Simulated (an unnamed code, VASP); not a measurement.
# Cross-check of ZrO2 between VASP and the unnamed code, part 3 of 3

One calculation is typed for both programs; each brings its own data sets. How far apart do they land? The structure shown is the end of the unnamed-code relaxation below.

VASP 6.6.1 and the unnamed code.

So far. Step 6 (VASP: single point, PBEsol, pair 2): The run ends at a pressure of -1.82 GPa, with forces up to 0.022 eV/Å.

## 8. The unnamed code: relaxation, PBEsol

Level of this step: the unnamed code beside VASP: Kohn-Sham DFT, plane waves, PBEsol (unnamed code).

This run makes the geometry at which the two programs are then compared. The cell compared in this pair holds 132.32 Å³, against 136.04 Å³ for the pair before.

The structure compared here is the end of the unnamed-code relaxation.

Input file input.yaml:

```yaml
crystal:
  lattice:
    - [5.2961242425, 0.0, 0.0]
    - [0.0, 5.0880976575, 0.0]
    - [0.0, 0.0, 4.9183947]
  atoms:
    - { symbol: Zr, position: [0.9687236, 0.7328301, 0.7526781] }
    - { symbol: Zr, position: [0.0312764, 0.2671699, 0.2526781] }
    - { symbol: Zr, position: [0.4687236, 0.2671699, 0.7526781] }
    - { symbol: Zr, position: [0.5312764, 0.7328301, 0.2526781] }
    - { symbol: O, position: [0.6328833, 0.9300573, 0.8914035] }
    - { symbol: O, position: [0.3671167, 0.0699427, 0.3914035] }
    - { symbol: O, position: [0.1328833, 0.0699427, 0.8914035] }
    - { symbol: O, position: [0.8671167, 0.9300573, 0.3914035] }
    - { symbol: O, position: [0.7681275, 0.4618931, 0.9999184] }
    - { symbol: O, position: [0.2318725, 0.5381069, 0.4999184] }
    - { symbol: O, position: [0.2681275, 0.5381069, 0.9999184] }
    - { symbol: O, position: [0.7318725, 0.4618931, 0.4999184] }
kpoints:
  mp_grid: { grid: [5, 6, 6] }
scf:
  occupations: { method: fermi_dirac, width: 0.02 }
hamiltonian:
  xc: pbesol
  pseudopotentials: { kind: paw, paw: { folder: soft_1 }, xc_functional: pbe }
basis:
  ecutwfc: 600
output:
  forces: true
  stress: true
relax:
  f_tol: 0.005
  max_steps: 70
  cell: { stress_tol: 0.02, p_target: 0, fix: [c, alpha, beta, gamma] }
```

Launch:

```bash
dft run input.yaml --threads 4 --pin off --max-ram 10240MiB --backend cpu --events-out ev --progress --plain --runs-dir out
```

Numbers of over 12 decimals in the logs are rounded to 6 here.

The program printed:

```text
[...]
Crystal: 12 atoms, lattice volume = 132.537 Å³
Basis set: ecut = 600 eV, 4443 PW (Γ), exchange–correlation on 90×90×80 points (8 copies of the dense FFT grid, shifted against one another)
Bands: 60, of which v1, the nominal top of the filled ones, is band 48 counted from 1 (47 counted from 0)
Symmetry: 4 space group operations
[...]
k-points: 48 of 180 (time reversal used)
[...]
- { symbol: O, position: [0.626768, 0.922914, 0.881728] }
    - { symbol: O, position: [0.373232, 0.077086, 0.381728] }
    - { symbol: O, position: [0.126768, 0.077086, 0.881728] }
    - { symbol: O, position: [0.873232, 0.922914, 0.381728] }
    - { symbol: O, position: [0.765634, 0.460282, 1.004756] }
    - { symbol: O, position: [0.234366, 0.539718, 0.504756] }
    - { symbol: O, position: [0.265634, 0.539718, 1.004756] }
    - { symbol: O, position: [0.734366, 0.460282, 0.504756] }
[key lines of the parts left out:]
SCF converged after 6 iterations
Free energy (F): -21022.922827 eV
Fermi energy:    13.340251 eV
P = ⅓ Tr σ = 2.8870 GPa (28.870 kbar)
```

Together with a second run for the bands (not shown), it took 2.4 min on 4 threads of Arm Neoverse V1, shared host.

## 9. VASP: single point, PBEsol, pair 3

The same cell, functional, mesh and smearing now go to VASP, with its own data sets.

Input file INCAR:

```
SYSTEM = ZrO2
PREC = Accurate
ENCUT = 600
EDIFF = 1E-06
NELM = 120
ISMEAR = -1
SIGMA = 0.02
LREAL = .FALSE.
ALGO = Normal
GGA = PS
NBANDS = 60
LASPH = .TRUE.
LORBIT = 11
LWAVE = .FALSE.
LCHARG = .FALSE.
ISIF = 2
GGA_COMPAT = .FALSE.
EFERMI = MIDGAP
KPAR = 2
```

Input file POSCAR:

```
ZrO2
1.0
    5.2902210851      0.0000000000      0.0000000000
    0.0000000000      5.0853355266      0.0000000000
    0.0000000000      0.0000000000      4.9183947000
Zr O
4 8
Direct
    0.9686507001      0.7326417792      0.7575157488
    0.0313492999      0.2673582208      0.2575157488
    0.4686507001      0.2673582208      0.7575157488
    0.5313492999      0.7326417792      0.2575157488
    0.6267682151      0.9229140615      0.8817278939
    0.3732317849      0.0770859385      0.3817278939
    0.1267682151      0.0770859385      0.8817278939
    0.8732317849      0.9229140615      0.3817278939
    0.7656340279      0.4602824366      0.0047563573
    0.2343659721      0.5397175634      0.5047563573
    0.2656340279      0.5397175634      0.0047563573
    0.7343659721      0.4602824366      0.5047563573
```

Input file KPOINTS:

```
Automatic mesh
0
Gamma
5 6 6
0 0 0
```

PAW data sets: Zr_sv and O (PBE family, release 64).

Launch:

```bash
mpirun -np 2 vasp_std
```

The program printed:

```text
[... set-up lines as in an earlier step ...]
 entering main loop
       N       E                     dE             d eps       ncg     rms          rms(c)
DAV:   1     0.101214817193E+04    0.10121E+04   -0.58647E+04  5760   0.184E+03
DAV:   2    -0.539145767376E+02   -0.10661E+04   -0.10249E+04  6908   0.489E+02
DAV:   3    -0.135911288740E+03   -0.81997E+02   -0.81500E+02  7724   0.130E+02
DAV:   4    -0.141621809665E+03   -0.57105E+01   -0.57050E+01  9088   0.271E+01
[...]
DAV:  13    -0.119951914406E+03    0.26907E-04   -0.26276E-04  6496   0.797E-02    0.293E-02
DAV:  14    -0.119951911292E+03    0.31146E-05   -0.27370E-05  7156   0.256E-02    0.354E-03
DAV:  15    -0.119951911857E+03   -0.56566E-06   -0.15068E-06  4096   0.665E-03
   1 F= -.11995191E+03 E0= -.11995191E+03  d E =0.000000E+00
```

From OUTCAR (step 9):

```text
  Total        0.2191553      0.3392777      7.3690170      0.0000000      0.0000000      0.0000000
  in kB        2.6536624      4.1081770     89.2284463      0.0000000      0.0000000      0.0000000
  external PRESSURE =      31.9967619 kB  Pullay stress =       0.0000000 kB

 POSITION                                       TOTAL-FORCE (eV/Angst)
 -----------------------------------------------------------------------------------
      5.12438      3.72573      3.72576         0.001065     -0.010342      0.000226
      0.16584      1.35961      1.26656        -0.001065      0.010342      0.000226
      2.47927      1.35961      3.72576         0.001065      0.010342      0.000226
      2.81096      3.72573      1.26656        -0.001065     -0.010342      0.000226
      3.31574      4.69333      4.33669         0.005207     -0.017186      0.000362
      1.97448      0.39201      1.87749        -0.005207      0.017186      0.000362
      0.67063      0.39201      4.33669         0.005207      0.017186      0.000362
      4.61959      4.69333      1.87749        -0.005207     -0.017186      0.000362
      4.05037      2.34069      0.02339        -0.013588     -0.006940     -0.000588
      1.23985      2.74464      2.48259         0.013588      0.006940     -0.000588
      1.40526      2.74464      0.02339        -0.013588      0.006940     -0.000588
      3.88496      2.34069      2.48259         0.013588     -0.006940     -0.000588
 -----------------------------------------------------------------------------------
    total drift:                                0.000000      0.000000     -0.000438

  FREE ENERGIE OF THE ION-ELECTRON SYSTEM (eV)
  ---------------------------------------------------
  free  energy   TOTEN  =      -119.9519118573 eV

  energy  without entropy=     -119.9519118573  energy(sigma->0) =     -119.95191186

[... 1 part as in an earlier step ...]

[... 2 further parts left out ...]
[key lines of the parts left out:]
E-fermi :   8.4646
```

The run ends at a pressure of 3.20 GPa, with forces up to 0.018 eV/Å.

## 10. Comparison

Compared:

```
              quantity  unnamed  VASP  difference
        pressure (GPa)    2.89   3.20       -0.31
gap on the k mesh (eV)   3.917  3.904      +0.013
```

The largest component of a force difference here is 18 meV/Å. A gap on the mesh is an upper bound, since the band edges may lie between its points.

## 11. What came out

| Item | Value |
| --- | --- |
| difference in gap on the k mesh (single point, PBEsol, pair 1) | 0.012 eV |
| r.m.s. force difference (single point, PBEsol, pair 1) | 10 meV/Å |
| difference in gap on the k mesh (single point, PBEsol, pair 2) | 0.012 eV |
| r.m.s. force difference (single point, PBEsol, pair 2) | 11 meV/Å |
| difference in gap on the k mesh (single point, PBEsol, pair 3) | 0.013 eV |
| r.m.s. force difference (single point, PBEsol, pair 3) | 9.4 meV/Å |

In words: The r.m.s. force difference is 11 meV/Å (single point, PBEsol, pair 2), within the 12 meV/Å picked in this series as the mark of a large difference. How closely two codes agree says nothing of how well the functional describes the real material.

[Lines on the potential files, build, host, timing and source positions are cut from VASP's logs without a mark.]

[Logs are printed without paths, hosts, clocks, repeated set-up lines and the standing remarks that a program may print on its own settings, such as how far it seeks lower states.]

[Hosts, paths, dates, database ids (printed as entryN), source tags and the programs' standing remarks are cut or masked in the printed files.]

[VASP runs that did not converge can be left out without a line of their own.]
